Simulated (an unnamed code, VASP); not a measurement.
# RbH in two plane-wave programs, part 2 of 2

One calculation is typed for both programs; each brings its own data sets and cutoff. How far apart do they land?

VASP 6.6.1 and the unnamed code.

So far: Starting point; VASP: elastic constants, LDA.

### 3. The unnamed code: elastic constants, LDA

Level of this step: the unnamed code beside VASP: Kohn-Sham DFT, plane waves, LDA (unnamed code).

The unnamed code runs on its default PAW (the set named soft_2) files.

The same cell, functional (in two slightly different forms), mesh and smearing now go to the unnamed code, which takes its cutoff from its data sets.

input.yaml

```yaml
crystal:
  lattice:
    - [0.0, 2.8928671574, 2.8928671574]
    - [2.8928671574, 0.0, 2.8928671574]
    - [2.8928671574, 2.8928671574, 0.0]
  atoms:
    - { symbol: Rb, position: [0.0, 0.0, 0.0] }
    - { symbol: H, position: [0.5, 0.5, 0.5] }
hamiltonian:
  xc: lda
  pseudopotentials: { kind: paw }
kpoints:
  mp_grid: { grid: [8, 8, 8] }
scf:
  occupations: { method: gaussian, width: 0.03 }
elastic:
  mode: relaxed_ion
  stencil: two_point
output:
  forces: true
  stress: true
```

Command:

```
> dft run input.yaml --threads 4 --pin off --max-ram 9216MiB --backend cpu --events-out ev --progress --plain --runs-dir out
```

Numbers of over 12 decimals in the logs are rounded to 6 here.

What it wrote:

```text
Engine: dft, x86_64-unknown-linux-gnu
Pseudopotentials: kind: paw
Pseudopotential: Rb, paw, valence charge 9, recommended cutoff 420 eV (normal), Rb.paw
Pseudopotential: H, paw, valence charge 1, recommended cutoff 420 eV (normal), H.paw
Functional definition: SPW92
  exchange = slater_x
  correlation = pw_c
Crystal: 2 atoms, lattice volume = 48.419 Å³
Basis set: ecut = 420 eV, 941 PW (Γ)
Bands: 9, of which v1, the nominal top of the filled ones, is band 5 counted from 1 (4 counted from 0)
Symmetry: 48 space group operations
Space group: Fm-3m (ITA 225), of the structure as read, at distance tolerance 3.6e-5 Å
k-points: 29 of 512
Non-local potential: Rb, projectors of the file, l = 0: 3, l = 1: 2, l = 2: 2
Non-local potential: H, projectors of the file, l = 0: 2, l = 1: 1
PAW form: soft (Blöchl's): semilocal exchange-correlation on the pseudo side does not see the compensation charge
PAW frozen core: Rb, regenerated for the run's functional, and the local potential with it (the file was generated under x = pbe(κ = 0.804, μ = 0.219515), c = pbe(β = 0.066725))
PAW one-centre angular grid: Rb, 110 points (default); XC on 64 Gauss nodes
PAW one-centre angular grid: H, 110 points (default); XC on 64 Gauss nodes
Initial density: superposition of atomic densities (neutral atoms: chi_scale 0, normalization atom), corrected by the library's trained network
Initial wavefunctions: pseudopotential atomic-orbital guess
Functional: x = slater, c = lda
SCF iter   1: F=—  HF=-3186.799405 eV  |F-HF|=—  |Δ(HF+E_count)|=         —  Δρ=9.41e-3  dr2=4.23e-2  ethr=1.77e-3  ⟨swp⟩=6.9  Hψ=2211  notcnv=0
preconditioner: auto → none  [insulator: Δε(μ)=2.221 eV  Ē_g=13.984 eV  σ=0.030 eV  W_gap=1.00  n_scr=8 (ndim 8)  ℏωp=15.1 eV  f_vac=0.017  D(μ)=0.00/eV (n_scr^D=0)  ε∞_Penn≈2.2]
SCF iter   2: F=—  HF=-3186.785447 eV  |F-HF|=—  |Δ(HF+E_count)|=   1.40e-2  Δρ=2.09e-3  dr2=1.50e-3  ethr=4.23e-4  ⟨swp⟩=2.0  Hψ=555  notcnv=0
SCF iter   3: F=—  HF=-3186.785055 eV  |F-HF|=—  |Δ(HF+E_count)|=   3.91e-4  Δρ=6.29e-4  dr2=9.72e-5  ethr=1.50e-5  ⟨swp⟩=1.9  Hψ=310  notcnv=0
SCF iter   4: F=—  HF=-3186.785042 eV  |F-HF|=—  |Δ(HF+E_count)|=   1.31e-5  Δρ=6.34e-5  dr2=8.09e-7  ethr=9.72e-7  ⟨swp⟩=2.0  Hψ=342  notcnv=0
SCF iter   5: F=—  HF=-3186.785046 eV  |F-HF|=—  |Δ(HF+E_count)|=   4.19e-6  Δρ=7.01e-6  dr2=8.51e-9  ethr=8.09e-9  ⟨swp⟩=2.1  Hψ=402  notcnv=0
SCF iter   6: F=—  HF=-3186.785047 eV  |F-HF|=—  |Δ(HF+E_count)|=   2.21e-9  Δρ=1.32e-6  dr2=8.02e-10  ethr=8.51e-11  ⟨swp⟩=2.0  Hψ=395  notcnv=0
SCF iter   7: F=—  HF=-3186.785047 eV  |F-HF|=—  |Δ(HF+E_count)|=  2.86e-10  Δρ=1.49e-7  dr2=6.18e-12  ethr=8.02e-12  ⟨swp⟩=2.8  Hψ=406  notcnv=0
SCF iter   8: F=—  HF=-3186.785047 eV  |F-HF|=—  |Δ(HF+E_count)|=  4.55e-13  Δρ=2.69e-8  dr2=2.44e-13  ethr=6.18e-14 (applied; sched 1.00e-12)  ⟨swp⟩=2.0  Hψ=405  notcnv=0
SCF iter   9: F=-3186.785047 eV  HF=-3186.785047 eV  |F-HF|=4.55e-13  |Δ(HF+E_count)|=  9.09e-13  Δρ=1.07e-9  dr2=3.80e-16  ethr=1.00e-12  ⟨swp⟩=4.8  Hψ=834  notcnv=0
SCF 1 converged in 9 iterations: F = -3186.785047 eV  dr2 = 3.80e-16
  greatest PAW one-centre occupation: 0.974 electrons in one spin orbital (limit 2), on the Rb atom at site 0 (counted from 0), in its partial waves of l = 0
Crystal: 2 atoms, lattice volume = 48.322 Å³
Symmetry: 16 space group operations
k-points: 59 of 512
Initial density: handed on by an earlier stage of this run
Initial wavefunctions: those handed on with the density
iter 1 solved again at ethr=1.46e-7 eV; its pass at ethr=3.10e-3 eV (dr2=1.46e-5 eV) is discarded
[...]
preconditioner: auto → none  [insulator: Δε(μ)=2.426 eV  Ē_g=13.982 eV  σ=0.030 eV  W_gap=1.00  n_scr=8 (ndim 8)  ℏωp=15.1 eV  f_vac=0.007  D(μ)=0.00/eV (n_scr^D=0)  ε∞_Penn≈2.2]
[...]
SCF 2 converged in 7 iterations: F = -3186.785023 eV  dr2 = 2.08e-15
Crystal: 2 atoms, lattice volume = 48.516 Å³
[...]
preconditioner: auto → none  [insulator: Δε(μ)=2.428 eV  Ē_g=13.976 eV  σ=0.030 eV  W_gap=1.00  n_scr=8 (ndim 8)  ℏωp=15.1 eV  f_vac=0.007  D(μ)=0.00/eV (n_scr^D=0)  ε∞_Penn≈2.2]
[...]
SCF 3 converged in 4 iterations: F = -3186.785027 eV  dr2 = 8.66e-14
Symmetry: 8 space group operations
k-points: 95 of 512
iter 1 solved again at ethr=6.27e-8 eV; its pass at ethr=3.10e-3 eV (dr2=6.27e-6 eV) is discarded
SCF iter   1: F=—  HF=-3186.785042 eV  |F-HF|=—  |Δ(HF+E_count)|=         —  Δρ=1.98e-5  dr2=2.65e-7  ethr=6.27e-8  ⟨swp⟩=3.0  Hψ=7808  notcnv=0
preconditioner: auto → none  [insulator: Δε(μ)=2.422 eV  Ē_g=13.980 eV  σ=0.030 eV  W_gap=1.00  n_scr=8 (ndim 8)  ℏωp=15.1 eV  f_vac=0.007  D(μ)=0.00/eV (n_scr^D=0)  ε∞_Penn≈2.2]
SCF iter   2: F=—  HF=-3186.785042 eV  |F-HF|=—  |Δ(HF+E_count)|=   5.29e-8  Δρ=1.01e-5  dr2=6.59e-8  ethr=2.65e-9  ⟨swp⟩=1.2  Hψ=894  notcnv=0
SCF iter   3: F=—  HF=-3186.785042 eV  |F-HF|=—  |Δ(HF+E_count)|=   2.28e-8  Δρ=2.52e-7  dr2=2.07e-11  ethr=6.59e-10  ⟨swp⟩=1.1  Hψ=867  notcnv=0
SCF iter   4: F=—  HF=-3186.785042 eV  |F-HF|=—  |Δ(HF+E_count)|=  1.24e-10  Δρ=7.32e-8  dr2=1.93e-12  ethr=2.07e-13 (applied; sched 1.00e-12)  ⟨swp⟩=3.5  Hψ=1730  notcnv=0
SCF iter   5: F=-3186.785042 eV  HF=-3186.785042 eV  |F-HF|=0.00e0  |Δ(HF+E_count)|=  9.09e-13  Δρ=1.43e-8  dr2=6.44e-14  ethr=1.00e-12  ⟨swp⟩=3.6  Hψ=3573  notcnv=0
SCF 4 converged in 5 iterations: F = -3186.785042 eV  dr2 = 6.44e-14
iter 1 solved again at ethr=1.00e-12 eV; its pass at ethr=3.10e-3 eV (dr2=3.26e-11 eV) is discarded
SCF iter   1: F=—  HF=-3186.785042 eV  |F-HF|=—  |Δ(HF+E_count)|=         —  Δρ=5.70e-7  dr2=3.08e-11  ethr=1.00e-12  ⟨swp⟩=4.0  Hψ=8021  notcnv=0
SCF iter   2: F=—  HF=-3186.785042 eV  |F-HF|=—  |Δ(HF+E_count)|=  1.22e-10  Δρ=2.79e-7  dr2=5.80e-12  ethr=3.08e-13 (applied; sched 1.00e-12)  ⟨swp⟩=1.8  Hψ=936  notcnv=0
SCF iter   3: F=-3186.785042 eV  HF=-3186.785042 eV  |F-HF|=4.55e-13  |Δ(HF+E_count)|=  4.23e-11  Δρ=2.93e-8  dr2=7.21e-14  ethr=1.00e-12  ⟨swp⟩=4.0  Hψ=3566  notcnv=0
SCF 5 converged in 3 iterations: F = -3186.785042 eV  dr2 = 7.21e-14
SCF converged after 9 iterations
Free energy (F): -3186.785047 eV
Harris-Foulkes:  -3186.785047 eV  (|F-HF|=4.55e-13)
Internal energy: -3186.785047 eV  (E = F + TS)
E sigma→0 (E₀):  -3186.785047 eV
Fermi energy:    4.103184 eV
--- Per-component energies (eV) ---
  E_band       = -86.193994
  E_kinetic    = 205.927791
  E_local      = -552.694398  (includes V_loc(G=0)·N_el)
  E_nonlocal   = 178.818454
  E_hartree    = 134.981701
  E_xc         = -137.841557
  E_vxc        = -147.834858  (∫ρ·V_xc dr)
  E_paw        = -2523.991383  (= ΣΔE_a)
  E_vpaw       = -40.373367  (= ΣTr[D̂ρ^β])
  E_aug_tail   = -0.001018  (compensation charges beyond the density's cutoff)
  E_ewald      = -492.255896
  E_core_change = 0.271259  (= ΣΔE_core)
  E_smearing   = -0.000000  (= −TS)
  E_closure    = 0.000000  (closes the sum)
  Σ components = -3186.785047   (vs F -3186.785047, Δ=0.00e0)
--- Forces (eV/Å), atoms counted from 1 ---
  atom   1  Rb     0.00000000     0.00000000    -0.00000000
  atom   2  H      0.00000000    -0.00000000    -0.00000000
  max |Σ_I F_I| component: 1.87e-30 eV/Å
--- Stress (GPa, compression-positive) ---
        0.004658       0.000000      -0.000000
       -0.000000       0.004658      -0.000000
       -0.000000      -0.000000       0.004658
  P = ⅓ Tr σ = 0.0047 GPa (0.047 kbar)
--- Band table (eV; the first three rows and the last of 29) ---
  k-point 0: bands = ["-23.2524", "-7.0494", "-7.0494", "-7.0494", "0.5735", "9.5384", "9.5384", "9.5384", "10.0099"]
  k-point 1: bands = ["-23.2427", "-7.1744", "-7.0617", "-7.0617", "0.8521", "8.7618", "9.6533", "9.6533", "9.8126"]
  k-point 2: bands = ["-23.2191", "-7.4544", "-7.0909", "-7.0909", "1.5616", "7.2506", "9.5153", "9.5153", "9.9201"]
  k-point 28: bands = ["-23.1639", "-7.5004", "-7.5004", "-7.3273", "2.2643", "7.5802", "7.5802", "9.0008", "13.2083"]
--- Elastic constants: 2 strain directions × 2 members + reference (group order 48) ---
  dense FFT box of the reference and of every strained cell: 30×30×30
  strains applied: 11, 23; error gains: componentwise 1.00 (the most a stress slope's error grows in a printed constant), spectral 1.73 (1 for all six strains in a standard setting)
  C = ∂σ_k/∂η_j (tension-positive GPa; Voigt order 11 22 33 23 13 12):
        35.225      4.511      4.511     -0.000     -0.000      0.000
         4.511     35.225      4.511      0.000     -0.000     -0.000
         4.511      4.511     35.225     -0.000      0.000      0.000
        -0.000      0.000      0.000      7.580     -0.000     -0.000
        -0.000      0.000     -0.000      0.000      7.580      0.000
        -0.000      0.000      0.000     -0.000     -0.000      7.580
  reference stress σ⁰ (GPa):     -0.005     -0.005     -0.005      0.000      0.000      0.000
  C* (energy form; C + prestress term) asymmetry max|C*_kj − C*_jk| = 2.665e-15 GPa — a small one proves nothing (zero by symmetry where the batch's group is 432, −43m or m−3m); a large one is finite-difference/SCF noise where every solve meets its electron count
  moduli (Voigt/Reuss/Hill, GPa): K = 14.75/14.75/14.75   G = 10.69/9.51/10.10   E = 24.67   ν = 0.221
  mechanically stable: yes (min eigenvalue of sym C = 7.58 GPa)
  strain η (Voigt 11):  stress-route row diagonal C_11 = 35.23 GPa, energy-path curvature d²(F+E_count+ΔE)/dδ²/Ω₀ = 35.23 GPa
         δ    σ_11 (GPa)             F (eV)   n_scf  n_hpsi   n_pw
    -2.000e-3      -0.0759       -3186.7850225       7   10870    960   relax 0 steps, max|allowed force component| 0.00e0 eV/Å
     2.000e-3       0.0650       -3186.7850267       4    8894    960   relax 0 steps, max|allowed force component| 2.47e-31 eV/Å
  strain η (Voigt 23):  stress-route row diagonal C_44 = 7.58 GPa, energy-path curvature d²(F+E_count+ΔE)/dδ²/Ω₀ = 7.57 GPa
         δ    σ_23 (GPa)             F (eV)   n_scf  n_hpsi   n_pw
    -2.000e-3      -0.0152       -3186.7850418       5   16202    960   relax 0 steps, max|allowed force component| 4.44e-31 eV/Å
     2.000e-3       0.0152       -3186.7850418       3   13851    960   relax 0 steps, max|allowed force component| 1.82e-30 eV/Å
```

Wall time 1.5 s (4 threads of Intel Xeon 6975P-C (Granite Rapids), shared host); peak memory 0.39 GiB; 4.4 s of CPU time.

The run ends at a pressure of 0.00 GPa.

### 4. Differences

Known differences besides the PAW data sets themselves: the two LDA forms differ slightly; the cutoff is 420 eV in the unnamed code and 700 eV in VASP; the unnamed code makes its cores anew for this functional, VASP keeps those of its LDA data sets. Total energies have different zeros and are not compared.

The two programs side by side:

```tsv
quantity	unnamed code	VASP	difference
C11 (GPa)	35.2	35.8	-1.54 %
C22 (GPa)	35.2	35.8	-1.54 %
C33 (GPa)	35.2	35.8	-1.54 %
C12 (GPa)	4.5	4.5	-0.44 %
C13 (GPa)	4.5	4.5	-0.44 %
C23 (GPa)	4.5	4.5	-0.44 %
C44 (GPa)	7.6	7.6	-0.26 %
C55 (GPa)	7.6	7.6	-0.26 %
C66 (GPa)	7.6	7.6	-0.26 %
```

### 5. The unnamed code: zone-centre phonons, LDA

Second derivatives magnify differences that forces hide, and they need a tight electronic threshold. The cell compared in this pair holds 46.97 Å³, against 48.42 Å³ for the pair before.

input.yaml

```yaml
crystal:
  lattice:
    - [0.0, 2.8636442791, 2.8636442791]
    - [2.8636442791, 0.0, 2.8636442791]
    - [2.8636442791, 2.8636442791, 0.0]
  atoms:
    - { symbol: Rb, position: [0.0, 0.0, 0.0] }
    - { symbol: H, position: [0.5, 0.5, 0.5] }
hamiltonian:
  xc: lda
  pseudopotentials: { kind: paw }
kpoints:
  mp_grid: { grid: [12, 12, 12] }
scf:
  occupations: { method: fixed }
phonons:
  method: dfpt
  qpoints: [[0, 0, 0]]
  dielectric: true
  rigid_motions: translations
```

What it wrote:

```text
[...]
Crystal: 2 atoms, lattice volume = 46.966 Å³
Basis set: ecut = 420 eV, 941 PW (Γ), exchange–correlation on 60×60×60 points (8 copies of the dense FFT grid, shifted against one another)
Bands: 9, of which v1, the nominal top of the filled ones, is band 5 counted from 1 (4 counted from 0)
Symmetry: 48 space group operations
k-points: 163 of 1728 (irreducible under 8 space group operations, time reversal used)
[...]
780.79      1            24.5840
  optical modes at Γ + LO–TO along q̂ = [0.0000, 0.0000, 1.0000]:
      ω (cm⁻¹)  modes    IR ((D/Å)²/amu)
        508.39      2            49.1681
        780.79      1            24.5840
--- Phonons (arbitrary-q DFPT): 1 explicit q-point ---
  q = [0, 0, 0] (of the zone-centre solve; hermiticity 1.18e-7, symmetrization 1.06e-14): -0.00 -0.00 0.00 508.39 508.39 508.39
  sum rule: each row above includes the acoustic sum rule's correction from the zone centre's row sums; it moved no ω² by more than (4.87 cm⁻¹)²
[key lines of the parts left out:]
SCF converged after 7 iterations
Free energy (F): -3186.782898 eV
Fermi energy:    3.143600 eV
```

The job ended after 7.8 s (4 threads; peak memory 0.56 GiB; 27 s of CPU time).

### 6. VASP: zone-centre phonons, LDA

The same cell, functional (in two slightly different forms) and mesh now go to VASP, with its own data sets and cutoff.

INCAR

```
SYSTEM = RbH
PREC = Accurate
ENCUT = 500
EDIFF = 1E-08
NELM = 100
ISMEAR = 0
SIGMA = 0.03
LREAL = .FALSE.
ALGO = Normal
GGA = CA
NBANDS = 11
LORBIT = 11
LWAVE = .FALSE.
LCHARG = .FALSE.
KPAR = 4
IBRION = 8
LEPSILON = .TRUE.
LPEAD = .TRUE.
ISIF = 2
```

POSCAR

```
RbH
1.0
    0.0000000000      2.8636442791      2.8636442791
    2.8636442791      0.0000000000      2.8636442791
    2.8636442791      2.8636442791      0.0000000000
Rb H
1 1
Direct
    0.0000000000      0.0000000000      0.0000000000
    0.5000000000      0.5000000000      0.5000000000
```

KPOINTS

```
Automatic mesh
0
Gamma
12 12 12
0 0 0
```

Potentials, in the order of the species: Rb_sv and H (LDA family, release 64).

Command:

```
> mpirun -np 4 vasp_std
```

What it wrote:

```text
[... set-up lines as in an earlier step ...]
 entering main loop
       N       E                     dE             d eps       ncg     rms          rms(c)
DAV:   1     0.310534891045E+02    0.31053E+02   -0.44994E+03  1584   0.773E+02
DAV:   2    -0.397895429716E+01   -0.35032E+02   -0.33726E+02  1856   0.134E+02
DAV:   3    -0.563276019805E+01   -0.16538E+01   -0.16503E+01  2076   0.267E+01
DAV:   4    -0.568641448378E+01   -0.53654E-01   -0.53636E-01  2067   0.421E+00
[...]
DAV:  13    -0.496145542905E+01    0.58099E-06   -0.18478E-06  1788   0.559E-03    0.267E-03
DAV:  14    -0.496145540562E+01    0.23430E-07   -0.14579E-07  1813   0.139E-03    0.694E-04
DAV:  15    -0.496145540574E+01   -0.11994E-09   -0.50949E-09  1259   0.347E-04
   1 F= -.49614554E+01 E0= -.49614554E+01  d E =-.209752E-12
 Linear response reoptimize wavefunctions to high precision
DAV:   1    -0.496145540577E+01   -0.37971E-10   -0.27584E-10  1190   0.764E-05
 Linear response to external field (no local field effect), progress :
  Direction:   1
[...]
RMM:  13    -0.223629485637E+00    0.46969E-08    0.76135E-08  8247   0.343E-05    0.133E-06
 first order change of Fermi-energy   0.18559E-02
 force on displaced ion       1 direction 1 :  -0.958   0.000   0.000
 Born effective charge ion    1 direction 1 :   1.030   0.000   0.000
 Linear response progress:
  Degree of freedom:   2/  2
       N       E                     dE             d eps       ncg     rms          rms(c)
RMM:   1    -0.154627009073E-01   -0.15463E-01   -0.85982E-03  7349   0.337E-01
RMM:   2    -0.152872509990E-01    0.17545E-03   -0.32577E-04  6378   0.680E-02    0.780E-02
RMM:   3    -0.156142980817E-01   -0.32705E-03   -0.10605E-04  6366   0.355E-02    0.442E-02
RMM:   4    -0.163012873006E-01   -0.68699E-03   -0.92073E-05  5892   0.351E-02    0.291E-03
[...]
RMM:  10    -0.163319037223E-01    0.46785E-08   -0.13477E-07  8553   0.767E-05    0.915E-06
RMM:  11    -0.163318383179E-01    0.65404E-07    0.40914E-08  8530   0.392E-05    0.650E-07
RMM:  12    -0.163318382750E-01    0.42821E-10   -0.53992E-08  8098   0.179E-05    0.774E-07
 first order change of Fermi-energy  -0.62179E-04
 force on displaced ion       2 direction 1 :  -0.958   0.000   0.000
 Born effective charge ion    2 direction 1 :  -1.030   0.000   0.000
 Born effective charges drift removed
 Linear response finished
```

From OUTCAR (step 6):

```text
  Total        0.1410556      0.1410556      0.1410556      0.0000000     -0.0000000      0.0000000
  in kB        4.8118681      4.8118681      4.8118681      0.0000000     -0.0000000      0.0000000
  external PRESSURE =       4.8118681 kB  Pullay stress =       0.0000000 kB

 POSITION                                       TOTAL-FORCE (eV/Angst)
 -----------------------------------------------------------------------------------
      0.00000      0.00000      0.00000        -0.000000      0.000000     -0.000000
      2.86364      2.86364      2.86364         0.000000     -0.000000      0.000000
 -----------------------------------------------------------------------------------
    total drift:                               -0.000000      0.000000      0.000000

 MACROSCOPIC STATIC DIELECTRIC TENSOR (including local field effects in DFT)
 ------------------------------------------------------
           3.181353     0.000000     0.000000
           0.000000     3.181353    -0.000000
           0.000000     0.000000     3.181353
 ------------------------------------------------------

 MACROSCOPIC STATIC DIELECTRIC TENSOR IONIC CONTRIBUTION
 ------------------------------------------------------
           4.263391    -0.000000    -0.000000
          -0.000000     4.263391     0.000000
          -0.000000     0.000000     4.263391
 ------------------------------------------------------

[... 2 further parts left out ...]
```

The dielectric response converges more slowly with the mesh than energies do, so tensor and charges may still move on a finer one.

### 7. Side by side

What differs besides the data sets and the points named for the pairs above, as far as they apply: the cutoff is 420 eV in the unnamed code and 500 eV in VASP. Total energies have different zeros and are not compared.

The two programs side by side:

```tsv
quantity	unnamed code	VASP	difference
ε∞ xx	3.18	3.18	-0.07 %
ε∞ yy	3.18	3.18	-0.07 %
ε∞ zz	3.18	3.18	-0.07 %
Born charge of Rb1 (mean of the diagonal) (e)	1.03	1.03	0.00
Born charge of H2 (mean of the diagonal) (e)	-1.03	-1.03	0.00
mode 4 to 6 (cm⁻¹)	508.4	513.4	-0.98 %
```

### 8. Summary of results

| Item | Value |
| --- | --- |
| difference in C11 (elastic constants, LDA) | -1.5 % |
| difference in mode 4 to 6 (zone-centre phonons, LDA) | -0.98 % |

The difference in mode 4 to 6 is -0.98 % (zone-centre phonons, LDA), within the 3 % picked in this series as the mark of a large difference. How closely two codes agree says nothing of how well the functional describes the real material.

[Lines on the potential files, build, host, timing and source positions are cut from VASP's logs without a mark.]

[Logs are printed without paths, hosts, clocks, repeated set-up lines and the standing remarks that a program may print on its own settings, such as how far it seeks lower states.]

[Hosts, paths, dates, database ids (printed as entryN), source tags and the programs' standing remarks are cut or masked in the printed files.]
